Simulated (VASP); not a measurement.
# LiGaSi2O6 (C2/c) in VASP: electric field gradients with r2SCAN

Aim: the electric field gradients of LiGaSi2O6 with r2SCAN.

Program: VASP 6.6.1. These are calculated values, not measurements. Logs are shortened: lines on timing, memory, paths and dates and some standing lists are left out, and cuts for length are marked.

## Step 1: The cell of the first run

The structure is monoclinic, space group C2/c (No. 15). Conventional cell: a = 9.738 Å, b = 8.710 Å, c = 5.340 Å, α = 90.00°, β = 110.82°, γ = 90.00°. Li (site symmetry 2) has 6 O at 2.07 to 2.54 Å within 2.7 Å. Within 2.5 Å of Ga (site symmetry 2) lie 6 O at 1.92 to 2.15 Å. Si (site symmetry 1) has 4 O at 1.61 to 1.66 Å within 2.1 Å. Within 2.2 Å of O (site symmetry 1) lie 2 Si at 1.64 Å. O (site symmetry 1) has 1 Si at 1.66 Å and 2 Ga at 2.01 to 2.15 Å and 1 Li at 2.07 Å within 2.2 Å. Within 2.2 Å of O (site symmetry 1) lie 1 Si at 1.61 Å and 1 Ga at 1.92 Å and 1 Li at 2.17 Å.

## Step 2: Electric field gradients, r2SCAN

POSCAR reads:

```
LiGaSi2O6
1.0
    4.8688050000     -4.3550740000      0.0000000000
    4.8688050000      4.3550740000      0.0000000000
   -1.8980520000      0.0000000000      4.9913410000
Li Ga Si O
2 2 4 12
Direct
    0.2584790000      0.7415210000      0.2500000000
    0.7415210000      0.2584790000      0.7500000000
    0.8985560000      0.1014440000      0.2500000000
    0.1014440000      0.8985560000      0.7500000000
    0.3871270000      0.2059000000      0.2623720000
    0.6128730000      0.7941000000      0.7376280000
    0.2059000000      0.3871270000      0.7623720000
    0.7941000000      0.6128730000      0.2376280000
    0.6441790000      0.6451210000      0.4485940000
    0.6451210000      0.6441790000      0.9485940000
    0.3558210000      0.3548790000      0.5514060000
    0.3548790000      0.3558210000      0.0514060000
    0.0295760000      0.1982980000      0.6440320000
    0.3727380000      0.8922450000      0.6714890000
    0.9704240000      0.8017020000      0.3559680000
    0.1982980000      0.0295760000      0.1440320000
    0.8017020000      0.9704240000      0.8559680000
    0.6272620000      0.1077550000      0.3285110000
    0.8922450000      0.3727380000      0.1714890000
    0.1077550000      0.6272620000      0.8285110000
```

INCAR.step1 reads:

```
SYSTEM = LiGaSi2O6
PREC = Accurate
ENCUT = 520
ISMEAR = -1
SIGMA = 0.02
LREAL = Auto
LASPH = .TRUE.
NELM = 100
NBANDS = 76
GGA = PE
ALGO = Normal
EDIFF = 1E-4
LWAVE = .TRUE.
LCHARG = .FALSE.
```

INCAR.step2 reads:

```
SYSTEM = LiGaSi2O6
PREC = Accurate
ENCUT = 520
EDIFF = 1E-8
ISMEAR = -1
SIGMA = 0.02
LREAL = Auto
LASPH = .TRUE.
NELM = 100
ALGO = Normal
ISIF = 2
LWAVE = .FALSE.
LCHARG = .FALSE.
METAGGA = R2SCAN
LMIXTAU = .TRUE.
LEFG = .TRUE.
NBANDS = 76
ISTART = 1
```

KPOINTS reads:

```
regular mesh
0
G
  4 4 5
  0 0 0
```

Potentials or basis: VASP PAW PBE potentials, release 64 (Li_sv, Ga_d, Si, O).

The run is started by

```
$ cat potpaw_PBE.64/Li_sv/POTCAR potpaw_PBE.64/Ga_d/POTCAR potpaw_PBE.64/Si/POTCAR potpaw_PBE.64/O/POTCAR > POTCAR
$ cp INCAR.step1 INCAR
$ mpirun -np 1 vasp_std > vasp.out
$ cp INCAR.step2 INCAR
$ mpirun -np 1 vasp_std > vasp.out
```

OUTCAR:

```text
SYSTEM = LiGaSi2O6
   PREC = Accurate
   ENCUT = 520
   EDIFF = 1E-8
   ISMEAR = -1
   LREAL = Auto
   LASPH = .TRUE.
   NELM = 100
   ISIF = 2
   METAGGA = R2SCAN
   ISTART = 1

 ion  position               nearest neighbor table
   1  0.258  0.742  0.250-  15 2.07  16 2.07  14 2.17  20 2.17
   2  0.742  0.258  0.750-  13 2.07  17 2.07  18 2.17  19 2.17
   3  0.899  0.101  0.250-  18 1.92  19 1.92  13 2.01  17 2.01  16 2.15  15 2.15
   4  0.101  0.899  0.750-  14 1.92  20 1.92  16 2.01  15 2.01  17 2.15  13 2.15
   5  0.387  0.206  0.262-  18 1.61  12 1.64  11 1.64  16 1.66   7 3.10   7 3.10
   6  0.613  0.794  0.738-  14 1.61  10 1.64   9 1.64  17 1.66   8 3.10   8 3.10
   7  0.206  0.387  0.762-  20 1.61  11 1.64  12 1.64  13 1.66   5 3.10   5 3.10
   8  0.794  0.613  0.238-  19 1.61   9 1.64  10 1.64  15 1.66   6 3.10   6 3.10
   9  0.644  0.645  0.449-   8 1.64   6 1.64
  10  0.645  0.644  0.949-   6 1.64   8 1.64
  11  0.356  0.355  0.551-   7 1.64   5 1.64
  12  0.355  0.356  0.051-   5 1.64   7 1.64
  13  0.030  0.198  0.644-   7 1.66   3 2.01   2 2.07   4 2.15
  14  0.373  0.892  0.671-   6 1.61   4 1.92   1 2.17
  15  0.970  0.802  0.356-   8 1.66   4 2.01   1 2.07   3 2.15
  16  0.198  0.030  0.144-   5 1.66   4 2.01   1 2.07   3 2.15
  17  0.802  0.970  0.856-   6 1.66   3 2.01   2 2.07   4 2.15
  18  0.627  0.108  0.329-   5 1.61   3 1.92   2 2.17
  19  0.892  0.373  0.171-   8 1.61   3 1.92   2 2.17
  20  0.108  0.627  0.829-   7 1.61   4 1.92   1 2.17

  LATTYP: Found a base centered monoclinic cell.
 ALAT       =     9.7376100000
 B/A-ratio  =     0.8944851971
 C/A-ratio  =     0.5483938605
 COS(beta)  =    -0.3554374182

  Lattice vectors:

 A1 = (   4.8688050000,  -4.3550740000,   0.0000000000)
 A2 = (   4.8688050000,   4.3550740000,   0.0000000000)
 A3 = (  -1.8980520000,   0.0000000000,   4.9913410000)

Analysis of symmetry for initial positions (statically):
=====================================================================
 Subroutine PRICEL returns:
 Original cell was already a primitive cell.

 Routine SETGRP: Setting up the symmetry group for a
 base centered monoclinic supercell.

 Subroutine GETGRP returns: Found  4 space group operations
[... 2013 lines left out ...]

------------------------ aborting loop because EDIFF is reached ----------------------------------------

  FORCE on cell =-STRESS in cart. coord.  units (eV):
  Direction    XX          YY          ZZ          XY          YZ          ZX
  --------------------------------------------------------------------------------------
  -------------------------------------------------------------------------------------
  Total       -8.4231491     -8.1926337     -8.5699580      0.0000000      0.0000000      0.2577215
  in kB      -63.7558316    -62.0110323    -64.8670458      0.0000000      0.0000000      1.9507254
  external PRESSURE =     -63.5446366 kB  Pullay stress =       0.0000000 kB

 VOLUME and BASIS-vectors are now :
 -----------------------------------------------------------------------------
  energy-cutoff  :      520.00
  volume of cell :      211.67
      direct lattice vectors                 reciprocal lattice vectors
     4.868805000 -4.355074000  0.000000000     0.102694604 -0.114808612  0.039051569
     4.868805000  4.355074000  0.000000000     0.102694604  0.114808612  0.039051569
    -1.898052000  0.000000000  4.991341000     0.000000000  0.000000000  0.200346961

 POSITION                                       TOTAL-FORCE (eV/Angst)
 -----------------------------------------------------------------------------------
      4.39429      2.10368      1.24784        -0.000000      0.077412     -0.000000
      3.44527     -2.10368      3.74351         0.000000     -0.077412     -0.000000
      4.39429     -3.47148      1.24784         0.000000     -0.013605     -0.000000
      3.44527      3.47148      3.74351         0.000000      0.013605     -0.000000
      2.38934     -0.78926      1.30959         0.024787      0.002918      0.054815
      5.45022      0.78926      3.68175        -0.024787     -0.002918     -0.054815
[... 12 lines left out ...]
      5.83346     -2.26249      0.85596        -0.034069      0.220308      0.128990
      2.00610      2.26249      4.13538         0.034069     -0.220308     -0.128990
 -----------------------------------------------------------------------------------
    total drift:                                0.000000     -0.000000     -0.000000

  FREE ENERGIE OF THE ION-ELECTRON SYSTEM (eV)
  ---------------------------------------------------
  free  energy   TOTEN  =      -188.7682283025 eV

  energy  without entropy=     -188.7682283025  energy(sigma->0) =     -188.76822830

 Electric field gradients (V/A^2)
---------------------------------------------------------------------
 ion       V_xx      V_yy      V_zz      V_xy      V_xz      V_yz
---------------------------------------------------------------------
   1       0.401     0.145    -0.546     0.000    -0.399     0.000
   2       0.401     0.145    -0.546     0.000    -0.399     0.000
   3      -6.591    15.478    -8.887    -0.000     3.649     0.000
   4      -6.591    15.478    -8.887     0.000     3.649    -0.000
   5       3.175    -8.420     5.245    17.400    -2.762    10.578
   6       3.175    -8.420     5.245    17.400    -2.762    10.578
[... 12 lines left out ...]
  19       2.008    32.691   -34.699    59.660    -1.263     5.422
  20       2.008    32.691   -34.699    59.660    -1.263     5.422
---------------------------------------------------------------------

 Electric field gradients after diagonalization (V/A^2)
 (convention: |V_zz| > |V_xx| > |V_yy|)
----------------------------------------------------------------------
 ion       V_xx      V_yy      V_zz     asymmetry (V_yy - V_xx)/ V_zz
----------------------------------------------------------------------
   1       0.547     0.145    -0.692       0.580
   2       0.547     0.145    -0.692       0.580
   3     -11.564    -3.914    15.478       0.494
   4     -11.564    -3.914    15.478       0.494
   5      17.371     7.132   -24.503       0.418
   6      17.371     7.132   -24.503       0.418
[... 12 lines left out ...]
  19     -45.928   -33.131    79.059       0.162
  20     -45.928   -33.131    79.059       0.162
----------------------------------------------------------------------

           NMR quadrupolar parameters

 Cq : quadrupolar parameter    Cq=e*Q*V_zz/h
 eta: asymmetry parameters     (V_yy - V_xx)/ V_zz
 Q  : nuclear electric quadrupole moment in mb (millibarn)
----------------------------------------------------------------------
 ion       Cq(MHz)       eta       Q (mb)
----------------------------------------------------------------------
   1      -0.002       0.580       1.000
   2      -0.002       0.580       1.000
   3       0.037       0.494       1.000
   4       0.037       0.494       1.000
   5      -0.059       0.418       1.000
   6      -0.059       0.418       1.000
[... 12 lines left out ...]
  19       0.191       0.162       1.000
  20       0.191       0.162       1.000
----------------------------------------------------------------------
```

OUTCAR.step1:

```text
SYSTEM = LiGaSi2O6
   PREC = Accurate
   ENCUT = 520
   ISMEAR = -1
   LREAL = Auto
   LASPH = .TRUE.
   NELM = 100
[... 2086 lines left out ...]
      5.45022      0.78926      3.68175        -0.003313      0.000270      0.000509
[... 12 lines left out ...]
      5.83346     -2.26249      0.85596         0.019648      0.020633     -0.035333
      2.00610      2.26249      4.13538        -0.019648     -0.020633      0.035333
 -----------------------------------------------------------------------------------
    total drift:                                0.000000     -0.000000     -0.000000

  FREE ENERGIE OF THE ION-ELECTRON SYSTEM (eV)
  ---------------------------------------------------
  free  energy   TOTEN  =      -140.1900776341 eV

  energy  without entropy=     -140.1900776341  energy(sigma->0) =     -140.19007763
```

OSZICAR.step1:

```text
N       E                     dE             d eps       ncg     rms          rms(c)
DAV:   1     0.158541634112E+04    0.15854E+04   -0.54505E+04  4732   0.202E+03
DAV:   2     0.143733265465E+03   -0.14417E+04   -0.13395E+04  4728   0.628E+02
DAV:   3    -0.134344435536E+03   -0.27808E+03   -0.27272E+03  4676   0.217E+02
DAV:   4    -0.157144753115E+03   -0.22800E+02   -0.22625E+02  5792   0.651E+01
DAV:   5    -0.158387360255E+03   -0.12426E+01   -0.12386E+01  7024   0.127E+01    0.315E+01
DAV:   6    -0.139884386196E+03    0.18503E+02   -0.73657E+01  6544   0.568E+01    0.134E+01
DAV:   7    -0.140188652236E+03   -0.30427E+00   -0.54331E+00  5104   0.889E+00    0.613E+00
DAV:   8    -0.140178335333E+03    0.10317E-01   -0.62613E-01  6416   0.382E+00    0.177E+00
DAV:   9    -0.140184205873E+03   -0.58705E-02   -0.10453E-01  6776   0.196E+00    0.438E-01
DAV:  10    -0.140189252170E+03   -0.50463E-02   -0.19056E-02  4784   0.606E-01    0.247E-01
DAV:  11    -0.140189996046E+03   -0.74388E-03   -0.23343E-03  6472   0.307E-01    0.782E-02
DAV:  12    -0.140190077634E+03   -0.81588E-04   -0.42880E-04  4832   0.113E-01
   1 F= -.14019008E+03 E0= -.14019008E+03  d E =-.683142E-14
```

It took 34 min on 1 thread of Intel Xeon Platinum 8488C (Sapphire Rapids), shared host; peak memory 0.49 GiB.

Results:

* Free energy: -188.7682 eV
* Largest force: 0.283 eV/Å
* Band gap on the k mesh: 4.99 eV (least direct gap 5.12 eV)
* Largest electric field gradient by atom: Li -0.7; Ga +15.5; Si -24.5; O +85.0, -61.8, +79.1 (each value once) V/Å²

Forces on the atoms (eV/Å):
```
Li   0.000  0.077  0.000
Li   0.000 -0.077  0.000
Ga   0.000 -0.014  0.000
Ga   0.000  0.014  0.000
Si   0.025  0.003  0.055
Si  -0.025 -0.003 -0.055
Si   0.025 -0.003  0.055
Si  -0.025  0.003 -0.055
O    0.267 -0.032  0.087
O    0.267  0.032  0.087
O   -0.267  0.032 -0.087
O   -0.267 -0.032 -0.087
O    0.224 -0.066 -0.009
O   -0.034 -0.220  0.129
O   -0.224  0.066  0.009
O    0.224  0.066 -0.009
O   -0.224 -0.066  0.009
O    0.034  0.220 -0.129
O   -0.034  0.220  0.129
O    0.034 -0.220 -0.129
```

Electric field gradients, principal values (V/Å²):
```csv
atom,least,middle,greatest (by size)
1 Li,0.145,0.547,-0.692
2 Li,0.145,0.547,-0.692
3 Ga,-3.914,-11.564,15.478
4 Ga,-3.914,-11.564,15.478
5 Si,7.132,17.371,-24.503
6 Si,7.132,17.371,-24.503
7 Si,7.132,17.371,-24.503
8 Si,7.132,17.371,-24.503
9 O,-36.292,-48.671,84.963
10 O,-36.292,-48.671,84.963
11 O,-36.292,-48.671,84.963
12 O,-36.292,-48.671,84.963
13 O,11.741,50.030,-61.770
14 O,-33.131,-45.928,79.059
15 O,11.741,50.030,-61.770
16 O,11.741,50.030,-61.770
17 O,11.741,50.030,-61.770
18 O,-33.131,-45.928,79.059
19 O,-33.131,-45.928,79.059
20 O,-33.131,-45.928,79.059
```

Caveat: the cutoff is under 1.25 times the usual one of these potentials, so pressure, stress and relaxed cells hold a basis-set (Pulay) error; without QUAD_EFG the Cq values of the log hold for a quadrupole moment of 1 mb, not for the nuclei; the PAW data sets were made with another functional, which shifts forces and pressure a little; an odd mesh through Γ misses points on the zone boundary, where band edges can lie.
